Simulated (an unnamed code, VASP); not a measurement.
**ZrO2 in two plane-wave programs**

Wanted: the spread between two codes on one cell, functional and k mesh. The cell is taken from a series of runs on this material, whose earlier steps may have relaxed, scaled, displaced or heated it; both programs get it as it stands.

Program: the unnamed code. Level of theory: plane waves, with VASP 6.6.1 beside it; PBE. Results are calculated unless marked as measured.

## Step 1: The structure

The structure is tetragonal, space group P4_2/nmc (No. 137). The conventional cell has a = 3.652 Å, b = 3.652 Å, c = 5.401 Å, α = 90.00°, β = 90.00°, γ = 90.00°. O has 4 Zr at 2.08 to 2.50 Å nearest. Nearest to Zr lie 8 O at 2.08 to 2.50 Å. Farther neighbours and most contacts between anions are not listed.

Coordinates:

```cif
data_structure
_symmetry_space_group_name_H-M 'P4_2/nmc:1'
_symmetry_Int_Tables_number 137
_cell_length_a 3.6524
_cell_length_b 3.6524
_cell_length_c 5.4008
_cell_angle_alpha 90.000
_cell_angle_beta 90.000
_cell_angle_gamma 90.000
_cell_volume 72.05
loop_
_atom_site_label
_atom_site_type_symbol
_atom_site_symmetry_multiplicity
_atom_site_Wyckoff_symbol
_atom_site_fract_x
_atom_site_fract_y
_atom_site_fract_z
_atom_site_occupancy
O1 O 4 d 0.00000 0.50000 0.18340 1
Zr1 Zr 2 a 0.00000 0.00000 0.00000 1
```

## Step 2: VASP: zone-centre phonons, PBE

Second derivatives magnify differences that forces hide, and they need a tight electronic threshold.

Lines of VASP's logs that name or quote its potential files are left out.

INCAR reads:

```
SYSTEM = ZrO2
PREC = Accurate
ENCUT = 600
EDIFF = 1E-08
NELM = 120
ISMEAR = 0
SIGMA = 0.01
LREAL = .FALSE.
ALGO = Normal
GGA = PE
NBANDS = 30
LASPH = .TRUE.
LORBIT = 11
LWAVE = .FALSE.
LCHARG = .FALSE.
ISIF = 2
IBRION = 8
LEPSILON = .TRUE.
GGA_COMPAT = .FALSE.
EFERMI = MIDGAP
KPAR = 2
```

POSCAR reads:

```
ZrO2
1.0
    3.6524387461      0.0000000000      0.0000000000
    0.0000000000      3.6524387461      0.0000000000
    0.0000000000      0.0000000000      5.4007531585
O Zr
4 2
Direct
    0.0000000000      0.5000000000      0.1833993259
    0.0000000000      0.5000000000      0.6833993259
    0.5000000000      0.0000000000      0.3166006741
    0.5000000000      0.0000000000      0.8166006741
    0.0000000000      0.0000000000      0.0000000000
    0.5000000000      0.5000000000      0.5000000000
```

KPOINTS reads:

```
Automatic mesh
0
Gamma
8 8 6
0 0 0
```

PAW data sets: O and Zr_sv (PBE family, release 64).

On the command line:

```console
$ mpirun -np 2 vasp_std
```

Numbers of over 12 decimals in the logs are rounded to 6 here.

Output:

```text
[banner, memory and clock lines left out]
running    2 mpi-ranks, on    1 nodes
 distrk:  each k-point on    1 cores,    2 groups
 distr:  one band on    1 cores,    1 groups

 POSCAR found type information on POSCAR O Zr
 POSCAR found :  2 types and       6 ions
 LDA part: xc-table for (Slater+PW92), standard interpolation
 POSCAR, INCAR and KPOINTS ok, starting setup
 FFT: planning ... GRIDC
 FFT: planning ... GRID_SOFT
 FFT: planning ... GRID
 WAVECAR not read
 entering main loop
       N       E                     dE             d eps       ncg     rms          rms(c)
DAV:   1     0.478131429704E+03    0.47813E+03   -0.29849E+04  3600   0.182E+03
DAV:   2    -0.371993115864E+02   -0.51533E+03   -0.49786E+03  4698   0.455E+02
DAV:   3    -0.679846310567E+02   -0.30785E+02   -0.30652E+02  5238   0.108E+02
DAV:   4    -0.695563189486E+02   -0.15717E+01   -0.15699E+01  5340   0.194E+01
DAV:   5    -0.695955078335E+02   -0.39189E-01   -0.39186E-01  4530   0.260E+00    0.345E+01
DAV:   6    -0.572825867931E+02    0.12313E+02   -0.66778E+01  4428   0.506E+01    0.140E+01
DAV:   7    -0.573348834491E+02   -0.52297E-01   -0.48599E+00  5032   0.129E+01    0.813E+00
DAV:   8    -0.573078865162E+02    0.26997E-01   -0.49490E-01  4658   0.493E+00    0.870E-01
DAV:   9    -0.573042220109E+02    0.36645E-02   -0.10129E-01  4540   0.163E+00    0.595E-01
DAV:  10    -0.573055277129E+02   -0.13057E-02   -0.25884E-02  4214   0.120E+00    0.309E-01
DAV:  11    -0.573052931751E+02    0.23454E-03   -0.51359E-03  4298   0.499E-01    0.159E-01
DAV:  12    -0.573051985223E+02    0.94653E-04   -0.58852E-04  4228   0.166E-01    0.263E-02
DAV:  13    -0.573052061827E+02   -0.76604E-05   -0.43752E-05  4904   0.453E-02    0.138E-02
DAV:  14    -0.573052069168E+02   -0.73411E-06   -0.21407E-06  4674   0.868E-03    0.332E-03
DAV:  15    -0.573052069216E+02   -0.47758E-08   -0.41461E-07  4506   0.404E-03    0.107E-03
DAV:  16    -0.573052069528E+02   -0.31212E-07   -0.34567E-08  3628   0.122E-03    0.372E-04
DAV:  17    -0.573052069398E+02    0.13006E-07   -0.99064E-09  2670   0.728E-04    0.320E-05
DAV:  18    -0.573052069420E+02   -0.21682E-08   -0.29526E-09  2508   0.300E-04
   1 F= -.57305207E+02 E0= -.57305207E+02  d E =0.000000E+00
 Linear response reoptimize wavefunctions to high precision
DAV:   1    -0.573052069388E+02    0.31596E-08   -0.86609E-10  2586   0.158E-04
DAV:   2    -0.573052069388E+02   -0.41837E-10   -0.37641E-10  2472   0.840E-05
 Linear response G [H, r] |phi>, progress :
  Direction:   1
       N       E                     dE             d eps       ncg     rms
RMM:   1    -0.185755068419E+03   -0.18576E+03    0.13211E+03  7967   0.189E+02
RMM:   2    -0.184753002872E+03    0.10021E+01   -0.60282E+01  6685   0.377E+01
RMM:   3    -0.188221981248E+03   -0.34690E+01   -0.20134E+01  8267   0.133E+01
RMM:   4    -0.188794576115E+03   -0.57259E+00   -0.33966E+00  8694   0.548E+00
RMM:   5    -0.188902884764E+03   -0.10831E+00   -0.58649E-01  8853   0.207E+00
RMM:   6    -0.188921053189E+03   -0.18168E-01   -0.11837E-01  8906   0.891E-01
RMM:   7    -0.188924893479E+03   -0.38403E-02   -0.28649E-02  8911   0.396E-01
RMM:   8    -0.188925680244E+03   -0.78676E-03   -0.74093E-03  9118   0.193E-01
RMM:   9    -0.188925865717E+03   -0.18547E-03   -0.42085E-03  9101   0.101E-01
RMM:  10    -0.188925932409E+03   -0.66691E-04   -0.41508E-04  9121   0.573E-02
RMM:  11    -0.188925942850E+03   -0.10442E-04    0.10562E-04  9024   0.341E-02
RMM:  12    -0.188925946680E+03   -0.38299E-05   -0.16368E-04  8819   0.220E-02
RMM:  13    -0.188925945032E+03    0.16479E-05   -0.51207E-05  8772   0.155E-02
RMM:  14    -0.188925945656E+03   -0.62402E-06   -0.10493E-04  8646   0.120E-02
RMM:  15    -0.188925945183E+03    0.47376E-06   -0.10316E-04  8600   0.101E-02
RMM:  16    -0.188925945636E+03   -0.45380E-06   -0.16987E-04  8483   0.900E-03
RMM:  17    -0.188925944089E+03    0.15477E-05   -0.16544E-04  8289   0.841E-03
RMM:  18    -0.188925946335E+03   -0.22464E-05   -0.13722E-04  8057   0.809E-03
RMM:  19    -0.188925942981E+03    0.33539E-05   -0.14479E-04  7886   0.790E-03
RMM:  20    -0.188925945299E+03   -0.23182E-05   -0.16074E-04  7732   0.781E-03
 Linear response G [H, r] |phi>, progress :
  Direction:   2
       N       E                     dE             d eps       ncg     rms
RMM:   1    -0.177591863377E+03   -0.17759E+03    0.14398E+03  7913   0.190E+02
RMM:   2    -0.180334196308E+03   -0.27423E+01   -0.75608E+01  6744   0.363E+01
RMM:   3    -0.183557771537E+03   -0.32236E+01   -0.18616E+01  7847   0.120E+01
RMM:   4    -0.184059443691E+03   -0.50167E+00   -0.34677E+00  8418   0.515E+00
RMM:   5    -0.184162618323E+03   -0.10317E+00   -0.63896E-01  8484   0.200E+00
RMM:   6    -0.184178588844E+03   -0.15971E-01   -0.13602E-01  8570   0.887E-01
RMM:   7    -0.184182121166E+03   -0.35323E-02   -0.33864E-02  8590   0.397E-01
RMM:   8    -0.184183436597E+03   -0.13154E-02   -0.20228E-02  8521   0.193E-01
[...]
RMM:   1    -0.385516320997E+00   -0.38552E+00    0.19135E-01 17220   0.307E+00
RMM:   2    -0.368574336435E+00    0.16942E-01   -0.21130E-02 15476   0.634E-01    0.260E-01
RMM:   3    -0.370763750805E+00   -0.21894E-02   -0.49097E-03 16448   0.278E-01    0.142E-01
RMM:   4    -0.372979436321E+00   -0.22157E-02   -0.13890E-03 15884   0.176E-01    0.351E-02
[...]
RMM:   4    -0.377949608635E+00   -0.18419E-02   -0.15070E-03 11923   0.157E-01    0.503E-02
RMM:   5    -0.378024546062E+00   -0.74937E-04   -0.37474E-04 13079   0.610E-02    0.178E-02
RMM:   6    -0.378029180586E+00   -0.46345E-05   -0.68472E-05 13907   0.268E-02    0.822E-03
RMM:   7    -0.378028332711E+00    0.84788E-06   -0.66416E-06 14269   0.121E-02    0.632E-03
RMM:   8    -0.378017124570E+00    0.11208E-04   -0.85134E-06 12759   0.934E-03    0.165E-03
RMM:   9    -0.378021975560E+00   -0.48510E-05   -0.34271E-06 14733   0.417E-03    0.599E-04
RMM:  10    -0.378021851616E+00    0.12394E-06   -0.29491E-06 15200   0.201E-03    0.322E-04
RMM:  11    -0.378021928194E+00   -0.76578E-07   -0.45437E-06 15209   0.105E-03    0.158E-04
RMM:  12    -0.378021452932E+00    0.47526E-06   -0.16201E-06 14511   0.661E-04    0.824E-05
RMM:  13    -0.378021530730E+00   -0.77797E-07   -0.15870E-06 15431   0.428E-04    0.359E-05
RMM:  14    -0.378021590954E+00   -0.60224E-07   -0.17534E-06 15499   0.299E-04    0.284E-05
[...]
RMM:  18    -0.378021516682E+00    0.19560E-07   -0.42067E-07 15455   0.178E-04    0.128E-06
RMM:  19    -0.378021476786E+00    0.39896E-07   -0.94564E-09 15055   0.172E-04    0.960E-07
RMM:  20    -0.378021457402E+00    0.19385E-07    0.20194E-07 14649   0.169E-04    0.502E-07
RMM:  21    -0.378021454686E+00    0.27156E-08    0.21478E-07 13612   0.168E-04    0.290E-07
RMM:  22    -0.378021448848E+00    0.58380E-08    0.26153E-07 12775   0.167E-04    0.190E-07
RMM:  23    -0.378021452231E+00   -0.33827E-08    0.24392E-07 12239   0.166E-04    0.120E-07
RMM:  24    -0.378021450629E+00    0.16013E-08    0.23739E-07 11790   0.166E-04    0.105E-07
RMM:  25    -0.378021452963E+00   -0.23340E-08    0.26009E-07 11472   0.166E-04    0.576E-08
 first order change of Fermi-energy  -0.94317E-01
 force on displaced ion       1 direction 3 :   0.000   0.000 -11.546
 Born effective charge ion    1 direction 3 :   0.000   0.000  -2.309
 Linear response progress:
  Degree of freedom:   4/  5
       N       E                     dE             d eps       ncg     rms          rms(c)
RMM:   1    -0.739549869356E+00   -0.73955E+00    0.20466E+00  9459   0.107E+01
RMM:   2    -0.691792294469E+00    0.47758E-01   -0.16941E-01 12329   0.210E+00    0.283E-01
RMM:   3    -0.693134003471E+00   -0.13417E-02   -0.35877E-02 15245   0.649E-01    0.147E-01
RMM:   4    -0.694730926416E+00   -0.15969E-02   -0.10006E-02 18460   0.266E-01    0.703E-02
RMM:   5    -0.695075829046E+00   -0.34490E-03   -0.75014E-04 18542   0.961E-02    0.246E-02
RMM:   6    -0.695025849366E+00    0.49980E-04   -0.18676E-04 19230   0.465E-02    0.439E-03
RMM:   7    -0.694992959790E+00    0.32890E-04   -0.42148E-05 19677   0.220E-02    0.151E-03
RMM:   8    -0.694992233582E+00    0.72621E-06   -0.16569E-05 19878   0.118E-02    0.734E-04
RMM:   9    -0.694998878874E+00   -0.66453E-05   -0.11335E-05 19829   0.702E-03    0.227E-04
RMM:  10    -0.695002175444E+00   -0.32966E-05   -0.73044E-06 20180   0.448E-03    0.295E-04
RMM:  11    -0.695004233676E+00   -0.20582E-05   -0.53206E-06 19886   0.305E-03    0.856E-05
RMM:  12    -0.695004223079E+00    0.10596E-07   -0.47669E-06 20426   0.222E-03    0.122E-04
RMM:  13    -0.695004489764E+00   -0.26668E-06   -0.25629E-06 20165   0.168E-03    0.618E-05
RMM:  14    -0.695003128097E+00    0.13617E-05   -0.31432E-06 19806   0.132E-03    0.140E-04
[...]
RMM:  23    -0.695009582663E+00   -0.73421E-06   -0.19670E-07 18166   0.352E-04    0.235E-05
RMM:  24    -0.695009947670E+00   -0.36501E-06   -0.99300E-08 18687   0.314E-04    0.140E-05
RMM:  25    -0.695010138282E+00   -0.19061E-06   -0.14515E-07 19014   0.287E-04    0.102E-05
RMM:  26    -0.695010167574E+00   -0.29292E-07   -0.47074E-08 19992   0.265E-04    0.120E-05
RMM:  27    -0.695010052450E+00    0.11512E-06    0.45698E-08 18039   0.251E-04    0.188E-05
RMM:  28    -0.695010171808E+00   -0.11936E-06   -0.32829E-08 18040   0.238E-04    0.164E-05
RMM:  29    -0.695010218414E+00   -0.46607E-07    0.10152E-07 19107   0.227E-04    0.161E-05
RMM:  30    -0.695010254427E+00   -0.36012E-07   -0.59455E-08 19162   0.218E-04    0.166E-05
 first order change of Fermi-energy   0.55280E-05
 force on displaced ion       5 direction 1 :  -7.719   0.000   0.001
 Born effective charge ion    5 direction 1 :   5.832   0.000  -0.000
 Linear response progress:
  Degree of freedom:   5/  5
       N       E                     dE             d eps       ncg     rms          rms(c)
RMM:   1    -0.804411962311E+00   -0.80441E+00    0.16189E+00  7719   0.983E+00
RMM:   2    -0.766241698321E+00    0.38170E-01   -0.13089E-01  9434   0.198E+00    0.292E-01
RMM:   3    -0.767842553590E+00   -0.16009E-02   -0.41431E-02 12262   0.670E-01    0.169E-01
RMM:   4    -0.770034497862E+00   -0.21919E-02   -0.12129E-02 12975   0.323E-01    0.882E-02
RMM:   5    -0.770509787697E+00   -0.47529E-03   -0.89707E-04 14694   0.106E-01    0.540E-02
RMM:   6    -0.770698481386E+00   -0.18869E-03   -0.20406E-04 13264   0.615E-02    0.426E-03
RMM:   7    -0.770656434603E+00    0.42047E-04   -0.71719E-05 14847   0.273E-02    0.365E-03
RMM:   8    -0.770635914491E+00    0.20520E-04   -0.18933E-05 15070   0.141E-02    0.153E-03
RMM:   9    -0.770634877086E+00    0.10374E-05   -0.69435E-06 15260   0.744E-03    0.674E-04
RMM:  10    -0.770636724087E+00   -0.18470E-05   -0.20475E-07 15290   0.424E-03    0.503E-04
RMM:  11    -0.770636949442E+00   -0.22536E-06   -0.16403E-06 15686   0.248E-03    0.342E-04
RMM:  12    -0.770636741118E+00    0.20832E-06   -0.12222E-06 15291   0.162E-03    0.206E-04
RMM:  13    -0.770636752845E+00   -0.11728E-07   -0.80212E-07 15595   0.109E-03    0.679E-05
RMM:  14    -0.770636484221E+00    0.26862E-06   -0.13080E-06 15822   0.768E-04    0.563E-05
RMM:  15    -0.770636557261E+00   -0.73040E-07   -0.97931E-07 15488   0.564E-04    0.357E-05
RMM:  16    -0.770636666311E+00   -0.10905E-06   -0.67608E-07 15063   0.451E-04    0.228E-05
RMM:  17    -0.770636570404E+00    0.95907E-07   -0.47455E-07 15367   0.369E-04    0.206E-05
RMM:  18    -0.770636610145E+00   -0.39741E-07   -0.52817E-07 15689   0.312E-04    0.197E-05
RMM:  19    -0.770636608615E+00    0.15299E-08   -0.30664E-07 16074   0.276E-04    0.204E-05
 first order change of Fermi-energy  -0.33690E-04
 force on displaced ion       5 direction 3 :   0.000   0.000 -20.567
 Born effective charge ion    5 direction 3 :   0.000   0.000   4.618
 Born effective charges drift removed
 Linear response finished
```

[end of part 1 of 3]

[Lines on the potential files, build, host, timing and source positions are cut from VASP's logs without a mark.]

[Logs are printed without paths, hosts, clocks, repeated set-up lines and the standing remarks that a program may print on its own settings, such as how far it seeks lower states.]

[Hosts, paths, dates, database ids (printed as entryN), source tags and the programs' standing remarks are cut or masked in the printed files.]

[VASP runs that did not converge can be left out without a line of their own.]
